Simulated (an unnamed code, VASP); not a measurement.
# MgB2C2 (Pnnm) in two plane-wave programs, part 2 of 2

Wanted: the spread between two codes on one cell, functional and k mesh. Of the first pair: The structure shown is the start of the unnamed-code relaxation below; VASP solves that cell, so the two are compared at the walk's first step.

VASP 6.6.1 and the unnamed code.

So far: Starting point; the unnamed code: relaxation, PBE0.

## (3) VASP: single point, PBE0, start cell, pair 1

Level of this step: PBE0; plane waves and PAW (Mg, B, C) (VASP).

The same cell, functional and mesh now go to VASP, with its own data sets.

Lines of VASP's logs that name or quote its potential files are left out.

The run reads the wave functions of an earlier VASP run, which isn't shown here.

The input, INCAR:

```
SYSTEM = MgB2C2
PREC = Accurate
ENCUT = 520
EDIFF = 1E-06
NELM = 100
ISMEAR = 0
SIGMA = 0.01
LREAL = .FALSE.
ALGO = Normal
LHFCALC = .TRUE.
AEXX = 0.25
GGA = PE
LASPH = .TRUE.
NBANDS = 52
PRECFOCK = Fast
LORBIT = 11
LWAVE = .FALSE.
LCHARG = .FALSE.
ISIF = 2
```

The input, POSCAR:

```
MgB2C2
1.0
    4.6171364700      7.1705446600      0.0000000000
   -4.6171364700      7.1705446600      0.0000000000
    0.0000000000      0.0000000000      2.7659229133
Mg B C
4 8 8
Direct
    0.0000000024      0.4999999515      0.4999998349
    0.4999999515      0.0000000024      0.4999998349
    0.0000000000      0.0000000000      0.0000000000
    0.5000000237      0.5000000237      0.0000000000
    0.3068680157      0.4227309545      0.4999998349
    0.8068680395      0.9227309782      0.4999998349
    0.1931319382      0.0772689995      0.4999998349
    0.6931319619      0.5772690232      0.4999998349
    0.4227310267      0.8068680370      0.0000000000
    0.9227310841      0.3068679796      0.0000000000
    0.0772689634      0.6931320678      0.0000000000
    0.5772690208      0.1931320104      0.0000000000
    0.0025649679      0.2182510336      0.4999998349
    0.5025649916      0.7182510573      0.4999998349
    0.4974350558      0.2817489901      0.4999998349
    0.9974350098      0.7817489441      0.4999998349
    0.2182509277      0.5025650277      0.0000000000
    0.7182509851      0.0025649703      0.0000000000
    0.2817489926      0.9974350074      0.0000000000
    0.7817490500      0.4974349500      0.0000000000
```

The input, KPOINTS:

```
Automatic mesh
0
Gamma
1 1 3
0 0 0
```

Potentials, in the order of the species: Mg, B and C (PBE family, release 64).

Command:

```
export OMP_NUM_THREADS=3
mpirun -np 1 vasp_std
```

Numbers of over 12 decimals in the logs are rounded to 6 here.

The log of the run:

```text
[banner, memory and clock lines left out]
running    1 mpi-ranks, on    1 nodes
 distrk:  each k-point on    1 cores,    1 groups
 distr:  one band on    1 cores,    1 groups
 Offloading initialized ...    1 GPUs detected
 POSCAR found type information on POSCAR MgB C
 POSCAR found :  3 types and      20 ions
|                                                                             |
|               ----> ADVICE to this user running VASP <----                  |
|                                                                             |
|     You have a (more or less) 'large supercell' and for larger cells it     |
|     might be more efficient to use real-space projection operators.         |
|     Therefore, try LREAL= Auto in the INCAR file.                           |
|     Mind: For very accurate calculation, you might also keep the            |
|     reciprocal projection scheme (i.e. LREAL=.FALSE.).                      |
|                                                                             |

 LDA part: xc-table for (Slater+PW92), standard interpolation
 found WAVECAR, reading the header
 POSCAR, INCAR and KPOINTS ok, starting setup
 FFT: planning ... GRIDC
 FFT: planning ... GRID_SOFT
 FFT: planning ... GRID
 reading WAVECAR
 the WAVECAR file was read successfully
 initial charge from wavefunction
 entering main loop
       N       E                     dE             d eps       ncg     rms          rms(c)
DAV:   1    -0.161784135827E+03   -0.16178E+03   -0.18846E+00   220   0.601E+00    0.145E+00
DAV:   2    -0.161807670716E+03   -0.23535E-01   -0.56847E-02   260   0.932E-01    0.101E+00
DAV:   3    -0.161804057517E+03    0.36132E-02   -0.37190E-03   244   0.263E-01    0.578E-01
DAV:   4    -0.161802651407E+03    0.14061E-02   -0.13635E-03   256   0.144E-01    0.328E-01
DAV:   5    -0.161802282972E+03    0.36844E-03   -0.34474E-04   240   0.723E-02    0.187E-01
DAV:   6    -0.161802164018E+03    0.11895E-03   -0.57488E-05   264   0.328E-02    0.105E-01
DAV:   7    -0.161802121332E+03    0.42686E-04   -0.17790E-05   236   0.193E-02    0.576E-02
DAV:   8    -0.161802107653E+03    0.13680E-04   -0.68264E-06   244   0.118E-02    0.314E-02
DAV:   9    -0.161802103331E+03    0.43218E-05   -0.15716E-06   148   0.626E-03    0.178E-02
DAV:  10    -0.161802101961E+03    0.13698E-05   -0.75493E-07   140   0.458E-03    0.969E-03
DAV:  11    -0.161802101553E+03    0.40838E-06   -0.17498E-07   140   0.230E-03
   1 F= -.16180210E+03 E0= -.16180210E+03  d E =-.282117E-18
```

OUTCAR, selected parts (step 3):

```text
ion  position               nearest neighbor table
   1  0.000  0.500  0.500-  20 2.33  17 2.33  20 2.33  17 2.33  13 2.39  16 2.39   5 2.42   8 2.42
                            10 2.44  10 2.44  11 2.44  11 2.44
   2  0.500  0.000  0.500-  19 2.33  18 2.33  19 2.33  18 2.33  14 2.39  15 2.39   7 2.42   6 2.42
                             9 2.44   9 2.44  12 2.44  12 2.44
   3  0.000  0.000  0.000-  13 2.33  16 2.33  13 2.33  16 2.33  19 2.39  18 2.39  11 2.42  10 2.42
                             7 2.44   6 2.44   7 2.44   6 2.44
   4  0.500  0.500  0.000-  15 2.33  14 2.33  15 2.33  14 2.33  20 2.39  17 2.39  12 2.42   9 2.42
                             8 2.44   8 2.44   5 2.44   5 2.44
   5  0.307  0.423  0.500-  15 1.57  17 1.59  17 1.59   1 2.42   4 2.44   4 2.44
   6  0.807  0.923  0.500-  16 1.57  18 1.59  18 1.59   2 2.42   3 2.44   3 2.44
   7  0.193  0.077  0.500-  13 1.57  19 1.59  19 1.59   2 2.42   3 2.44   3 2.44
   8  0.693  0.577  0.500-  14 1.57  20 1.59  20 1.59   1 2.42   4 2.44   4 2.44
   9  0.423  0.807  0.000-  19 1.57  14 1.59  14 1.59   4 2.42   2 2.44   2 2.44
  10  0.923  0.307  0.000-  20 1.57  13 1.59  13 1.59   3 2.42   1 2.44   1 2.44
  11  0.077  0.693  0.000-  17 1.57  16 1.59  16 1.59   3 2.42   1 2.44   1 2.44
  12  0.577  0.193  0.000-  18 1.57  15 1.59  15 1.59   4 2.42   2 2.44   2 2.44
  13  0.003  0.218  0.500-   7 1.57  10 1.59  10 1.59   3 2.33   3 2.33   1 2.39
  14  0.503  0.718  0.500-   8 1.57   9 1.59   9 1.59   4 2.33   4 2.33   2 2.39
  15  0.497  0.282  0.500-   5 1.57  12 1.59  12 1.59   4 2.33   4 2.33   2 2.39
  16  0.997  0.782  0.500-   6 1.57  11 1.59  11 1.59   3 2.33   3 2.33   1 2.39
  17  0.218  0.503  0.000-  11 1.57   5 1.59   5 1.59   1 2.33   1 2.33   4 2.39
  18  0.718  0.003  0.000-  12 1.57   6 1.59   6 1.59   2 2.33   2 2.33   3 2.39
  19  0.282  0.997  0.000-   9 1.57   7 1.59   7 1.59   2 2.33   2 2.33   3 2.39
  20  0.782  0.497  0.000-  10 1.57   8 1.59   8 1.59   1 2.33   1 2.33   4 2.39

  LATTYP: Found a base centered orthorhombic cell.
 ALAT       =     9.2342729400
 B/A-ratio  =     1.5530285290
 C/A-ratio  =     0.2995279576

 Subroutine GETGRP returns: Found  8 space group operations
 (whereof  4 operations were pure point group operations)

The static configuration has the point symmetry C_2h.
 The point group associated with its full space group is D_2h.

 Found      2 irreducible k-points:

   k-points           NKPTS =      2   k-points in BZ     NKDIM =      3   number of bands    NBANDS=     52

   dimension x,y,z NGX =    64 NGY =   64 NGZ =   24
   dimension x,y,z NGXF=   128 NGYF=  128 NGZF=   48

   ENCUT  =  520.0 eV  38.22 Ry    6.18 a.u.  15.86 15.86  5.14*2*pi/ulx,y,z

   NELECT =      64.0000    total number of electrons

 k-points in reciprocal lattice and weights: Automatic mesh
   0.00000000  0.00000000  0.00000000       0.333
   0.00000000  0.00000000  0.33333333       0.667

  exchange ACFDT corr.  =         0.00000000  see jH, gK, PRB 81, 115126

 average (electrostatic) potential at core
       1 -31.6426       2 -31.6426       3 -31.6426       4 -31.6426       5 -23.4519
       6 -23.4519       7 -23.4519       8 -23.4519       9 -23.4519      10 -23.4519
      11 -23.4519      12 -23.4519      13 -44.2459      14 -44.2459      15 -44.2459
      16 -44.2459      17 -44.2459      18 -44.2459      19 -44.2459      20 -44.2459

 E-fermi :   3.7637

 k-point     1 :       0.0000    0.0000    0.0000
  band No.  band energies     occupation
    ...
     28       2.0731      2.00000
     29       2.7818      2.00000
     30       3.1528      2.00000
     31       3.2425      2.00000
     32       3.7033      2.00000
     33       7.1695      0.00000
     34       8.0423      0.00000
     35       9.6156      0.00000
     36      10.4030      0.00000
     37      10.4030      0.00000
    ...

 k-point     2 :       0.0000    0.0000    0.3333
  band No.  band energies     occupation
    ...
     28       1.1902      2.00000
     29       1.5566      2.00000
     30       1.5566      2.00000
     31       2.7303      2.00000
     32       2.7709      2.00000
     33       7.0340      0.00000
     34       8.1303      0.00000
     35       8.6382      0.00000
     36       8.6382      0.00000
     37       9.3368      0.00000
    ...

  Total        0.3321699     -0.9287361     -4.6341388      0.0000000      0.0000000      0.0000000
  in kB        2.9058685     -8.1247126    -40.5400888      0.0000000      0.0000000      0.0000000
  external PRESSURE =     -15.2529776 kB  Pullay stress =       0.0000000 kB

  energy-cutoff  :      520.00
  volume of cell :      183.14
      direct lattice vectors                 reciprocal lattice vectors
     4.617136470  7.170544660  0.000000000     0.108292229  0.069729710 -0.000000000
    -4.617136470  7.170544660  0.000000000    -0.108292229  0.069729710  0.000000000
     0.000000000  0.000000000  2.765922913     0.000000000 -0.000000000  0.361542975

 POSITION                                       TOTAL-FORCE (eV/Angst)
 -----------------------------------------------------------------------------------
     -2.30857      3.58527      1.38296        -0.000000     -0.000000      0.000000
      2.30857      3.58527      1.38296        -0.000000      0.000000      0.000000
      0.00000      0.00000      0.00000        -0.000000     -0.000000     -0.000000
      0.00000      7.17054      0.00000        -0.000000      0.000000     -0.000000
     -0.53496      5.23162      1.38296        -0.249754      0.081120     -0.000000
     -0.53495     12.40217      1.38296        -0.249754      0.081120     -0.000000
      0.53495      1.93892      1.38296         0.249754     -0.081120     -0.000000
      0.53495      9.10947      1.38296         0.249754     -0.081120     -0.000000
     -1.77361      8.81690      0.00000         0.249754      0.081120     -0.000000
      2.84352      8.81690      0.00000         0.249754      0.081120     -0.000000
     -2.84352      5.52420      0.00000        -0.249754     -0.081120     -0.000000
      1.77361      5.52420      0.00000        -0.249754     -0.081120     -0.000000
     -0.99585      1.58337      1.38296        -0.175237     -0.146705     -0.000000
     -0.99585      8.75392      1.38296        -0.175237     -0.146705     -0.000000
      0.99585      5.58717      1.38296         0.175237      0.146705      0.000000
      0.99585     12.75772      1.38296         0.175237      0.146705      0.000000
     -1.31272      5.16864      0.00000         0.175237     -0.146705      0.000000
      3.30442      5.16864      0.00000         0.175237     -0.146705      0.000000
     -3.30442      9.17245      0.00000        -0.175237      0.146705     -0.000000
      1.31272      9.17245      0.00000        -0.175237      0.146705     -0.000000
 -----------------------------------------------------------------------------------
    total drift:                               -0.000057     -0.000039      0.000294

  FREE ENERGIE OF THE ION-ELECTRON SYSTEM (eV)
  ---------------------------------------------------
  free  energy   TOTEN  =      -161.8021015527 eV

  energy  without entropy=     -161.8021015527  energy(sigma->0) =     -161.80210155

 total charge
# of ion       s       p       d       tot
------------------------------------------
    1        0.158   0.189   0.060   0.407
    2        0.158   0.189   0.060   0.407
    3        0.158   0.189   0.060   0.407
    4        0.158   0.189   0.060   0.407
    5        0.726   1.324   0.000   2.050
    6        0.726   1.324   0.000   2.050
    7        0.726   1.324   0.000   2.050
    8        0.726   1.324   0.000   2.050
    9        0.726   1.324   0.000   2.050
   10        0.726   1.324   0.000   2.050
   11        0.726   1.324   0.000   2.050
   12        0.726   1.324   0.000   2.050
   13        0.844   1.714   0.000   2.557
   14        0.844   1.714   0.000   2.557
   15        0.844   1.714   0.000   2.557
   16        0.844   1.714   0.000   2.557
   17        0.844   1.714   0.000   2.557
   18        0.844   1.714   0.000   2.557
   19        0.844   1.714   0.000   2.557
   20        0.844   1.714   0.000   2.557
--------------------------------------------------
tot         13.186  25.059   0.239  38.484
```

The run ends at a pressure of -1.53 GPa, with forces up to 0.26 eV/Å.

## (4) Comparison

Known differences besides the potentials themselves: exact exchange at q = 0 is treated differently, which shows on coarse meshes; VASP keeps PBE cores, the unnamed code makes them for the functional; fixed occupations in the unnamed code, narrow Gaussian smearing in VASP; the data sets hold 96 valence electrons in the unnamed code (on its PAW soft_1 files) and 64 in VASP; the cutoff is 420 eV in the unnamed code and 520 eV in VASP; VASP takes a coarser grid for exact exchange (PRECFOCK = Fast). Total energies have different zeros and are not compared.

Forces on 10 of the 20 atoms, those with the largest forces and the largest differences (eV/Å; atoms numbered as in POSCAR):

```csv
atom,"unnamed code x, y, z","VASP x, y, z"
B5,"-0.235, 0.087, 0.000","-0.250, 0.081, 0.000"
B6,"-0.235, 0.087, 0.000","-0.250, 0.081, 0.000"
B7,"0.235, -0.087, 0.000","0.250, -0.081, 0.000"
B8,"0.235, -0.087, 0.000","0.250, -0.081, 0.000"
B10,"0.235, 0.087, 0.000","0.250, 0.081, 0.000"
B11,"-0.235, -0.087, 0.000","-0.250, -0.081, 0.000"
B12,"-0.235, -0.087, 0.000","-0.250, -0.081, 0.000"
C13,"-0.157, -0.148, 0.000","-0.175, -0.147, 0.000"
C14,"-0.157, -0.148, 0.000","-0.175, -0.147, 0.000"
C15,"0.157, 0.148, 0.000","0.175, 0.147, 0.000"
```

The forces differ by 8.9 meV/Å r.m.s., which is 7.0 % of the r.m.s. force of 0.127 eV/Å (both taken over all components).

## (5) the unnamed code: relaxation, PBE0

This run makes the geometry at which the two programs are then compared.

The structure compared here is the end of the unnamed-code relaxation.

This is the run of step 2 again, met here at its other cell.

## (6) VASP: single point, PBE0, relaxed atoms in a fixed cell, pair 2

The same cell, functional and mesh now go to VASP, with its own data sets.

The run reads the wave functions of an earlier VASP run, which isn't shown here.

INCAR is that of step 3.

The input, POSCAR:

```
MgB2C2
1.0
    4.6171364700      7.1705446600      0.0000000000
   -4.6171364700      7.1705446600      0.0000000000
    0.0000000000      0.0000000000      2.7659229133
Mg B C
4 8 8
Direct
    0.0000000000      0.5000000000      0.5000000000
    0.5000000000      0.0000000000      0.5000000000
    0.0000000000      0.0000000000      0.0000000000
    0.5000000000      0.5000000000      0.0000000000
    0.3034736983      0.4276442549      0.5000000000
    0.8034736983      0.9276442549      0.5000000000
    0.1965263017      0.0723557451      0.5000000000
    0.6965263017      0.5723557451      0.5000000000
    0.4276442549      0.8034736983      0.0000000000
    0.9276442549      0.3034736983      0.0000000000
    0.0723557451      0.6965263017      0.0000000000
    0.5723557451      0.1965263017      0.0000000000
    0.0052548491      0.2147799935      0.5000000000
    0.5052548491      0.7147799935      0.5000000000
    0.4947451509      0.2852200065      0.5000000000
    0.9947451509      0.7852200065      0.5000000000
    0.2147799935      0.5052548491      0.0000000000
    0.7147799935      0.0052548491      0.0000000000
    0.2852200065      0.9947451509      0.0000000000
    0.7852200065      0.4947451509      0.0000000000
```

KPOINTS is that of step 3.

The log of the run:

```text
[banner, memory and clock lines left out]
running    1 mpi-ranks, on    1 nodes
[...]
Offloading initialized ...    1 GPUs detected
[...]
[... a notice as in an earlier step ...]

 LDA part: xc-table for (Slater+PW92), standard interpolation
 found WAVECAR, reading the header
 POSCAR, INCAR and KPOINTS ok, starting setup
[...]
reading WAVECAR
 the WAVECAR file was read successfully
 initial charge from wavefunction
 entering main loop
       N       E                     dE             d eps       ncg     rms          rms(c)
DAV:   1    -0.161809216830E+03   -0.16181E+03   -0.18813E+00   220   0.602E+00    0.146E+00
DAV:   2    -0.161832430525E+03   -0.23214E-01   -0.56635E-02   244   0.934E-01    0.101E+00
DAV:   3    -0.161828724809E+03    0.37057E-02   -0.37400E-03   236   0.264E-01    0.578E-01
DAV:   4    -0.161827311941E+03    0.14129E-02   -0.13925E-03   248   0.145E-01    0.328E-01
[...]
DAV:   9    -0.161826767280E+03    0.42536E-05   -0.15530E-06   160   0.624E-03    0.177E-02
DAV:  10    -0.161826765936E+03    0.13440E-05   -0.74826E-07   144   0.457E-03    0.968E-03
DAV:  11    -0.161826765538E+03    0.39812E-06   -0.17432E-07   116   0.230E-03
   1 F= -.16182677E+03 E0= -.16182677E+03  d E =-.511017E-14
```

OUTCAR, selected parts (step 6):

```text
  Total        0.4043899      0.0540278     -4.7922040     -0.0000000      0.0000000      0.0000000
  in kB        3.5376586      0.4726430    -41.9228647     -0.0000000      0.0000000      0.0000000
  external PRESSURE =     -12.6375210 kB  Pullay stress =       0.0000000 kB

 POSITION                                       TOTAL-FORCE (eV/Angst)
 -----------------------------------------------------------------------------------
     -2.30857      3.58527      1.38296         0.000000      0.000000      0.000000
      2.30857      3.58527      1.38296         0.000000     -0.000000      0.000000
      0.00000      0.00000      0.00000         0.000000     -0.000000      0.000000
      0.00000      7.17054      0.00000        -0.000000      0.000000      0.000000
     -0.57331      5.24251      1.38296        -0.001517      0.000623     -0.000000
     -0.57331     12.41306      1.38296        -0.001517      0.000623     -0.000000
      0.57331      1.92803      1.38296         0.001517     -0.000623      0.000000
      0.57331      9.09858      1.38296         0.001517     -0.000623      0.000000
     -1.73526      8.82779      0.00000         0.001517      0.000623      0.000000
      2.88188      8.82779      0.00000         0.001517      0.000623      0.000000
     -2.88188      5.51330      0.00000        -0.001517     -0.000623      0.000000
      1.73526      5.51330      0.00000        -0.001517     -0.000623      0.000000
     -0.96741      1.57777      1.38296        -0.003999      0.012151      0.000000
     -0.96741      8.74831      1.38296        -0.003999      0.012151      0.000000
[...]
-----------------------------------------------------------------------------------
    total drift:                               -0.000001      0.000000      0.000000

  FREE ENERGIE OF THE ION-ELECTRON SYSTEM (eV)
  ---------------------------------------------------
  free  energy   TOTEN  =      -161.8267655380 eV

  energy  without entropy=     -161.8267655380  energy(sigma->0) =     -161.82676554

[... 2 parts as in an earlier step ...]

[... 1 further part left out ...]
[key lines of the parts left out:]
E-fermi :   3.7796
```

The run ends at a pressure of -1.26 GPa, with forces up to 0.013 eV/Å.

## (7) Differences

What differs besides the data sets and the points named for the pairs above, as far as they apply: the data sets hold 96 valence electrons in the unnamed code (on its PAW soft_1 files) and 64 in VASP. Total energies have different zeros and are not compared.

The two programs side by side:

```csv
quantity,unnamed code,VASP,difference
gap on the k mesh (eV),3.253,3.378,-0.124
```

The largest component of a force difference here is 17 meV/Å. A gap on the mesh is an upper bound, since the band edges may lie between its points.

## (8) Summary of results

```yaml
r_m_s_force_difference_single_point_pbe0_start_cell_pair_1: 8.9 meV/Å
difference_in_gap_on_the_k_mesh_single_point_pbe0_relaxed_atoms_in_a_fixed_cell_pair_2: -0.12 eV
r_m_s_force_difference_single_point_pbe0_relaxed_atoms_in_a_fixed_cell_pair_2: 7.7 meV/Å
```

In words: The difference in gap on the k mesh is -0.12 eV (single point, PBE0, relaxed atoms in a fixed cell, pair 2), beyond the 0.08 eV picked in this series as the mark of a large difference. The data sets hold unlike numbers of valence electrons (96 in the unnamed code and 64 in VASP), so part of the differences may come from the potentials. What causes the difference of the single point, PBE0, relaxed atoms in a fixed cell, pair 2 pair stays open here. Such differences can come from data sets, numerical settings and the points named under the comparisons, not from the functional's error against experiment.

[Lines on the potential files, build, host, timing and source positions are cut from VASP's logs without a mark.]

[Logs are printed without paths, hosts, clocks, repeated set-up lines and the standing remarks that a program may print on its own settings, such as how far it seeks lower states.]

[Hosts, paths, dates, database ids (printed as entryN), source tags and the programs' standing remarks are cut or masked in the printed files.]

[VASP runs that did not converge can be left out without a line of their own.]
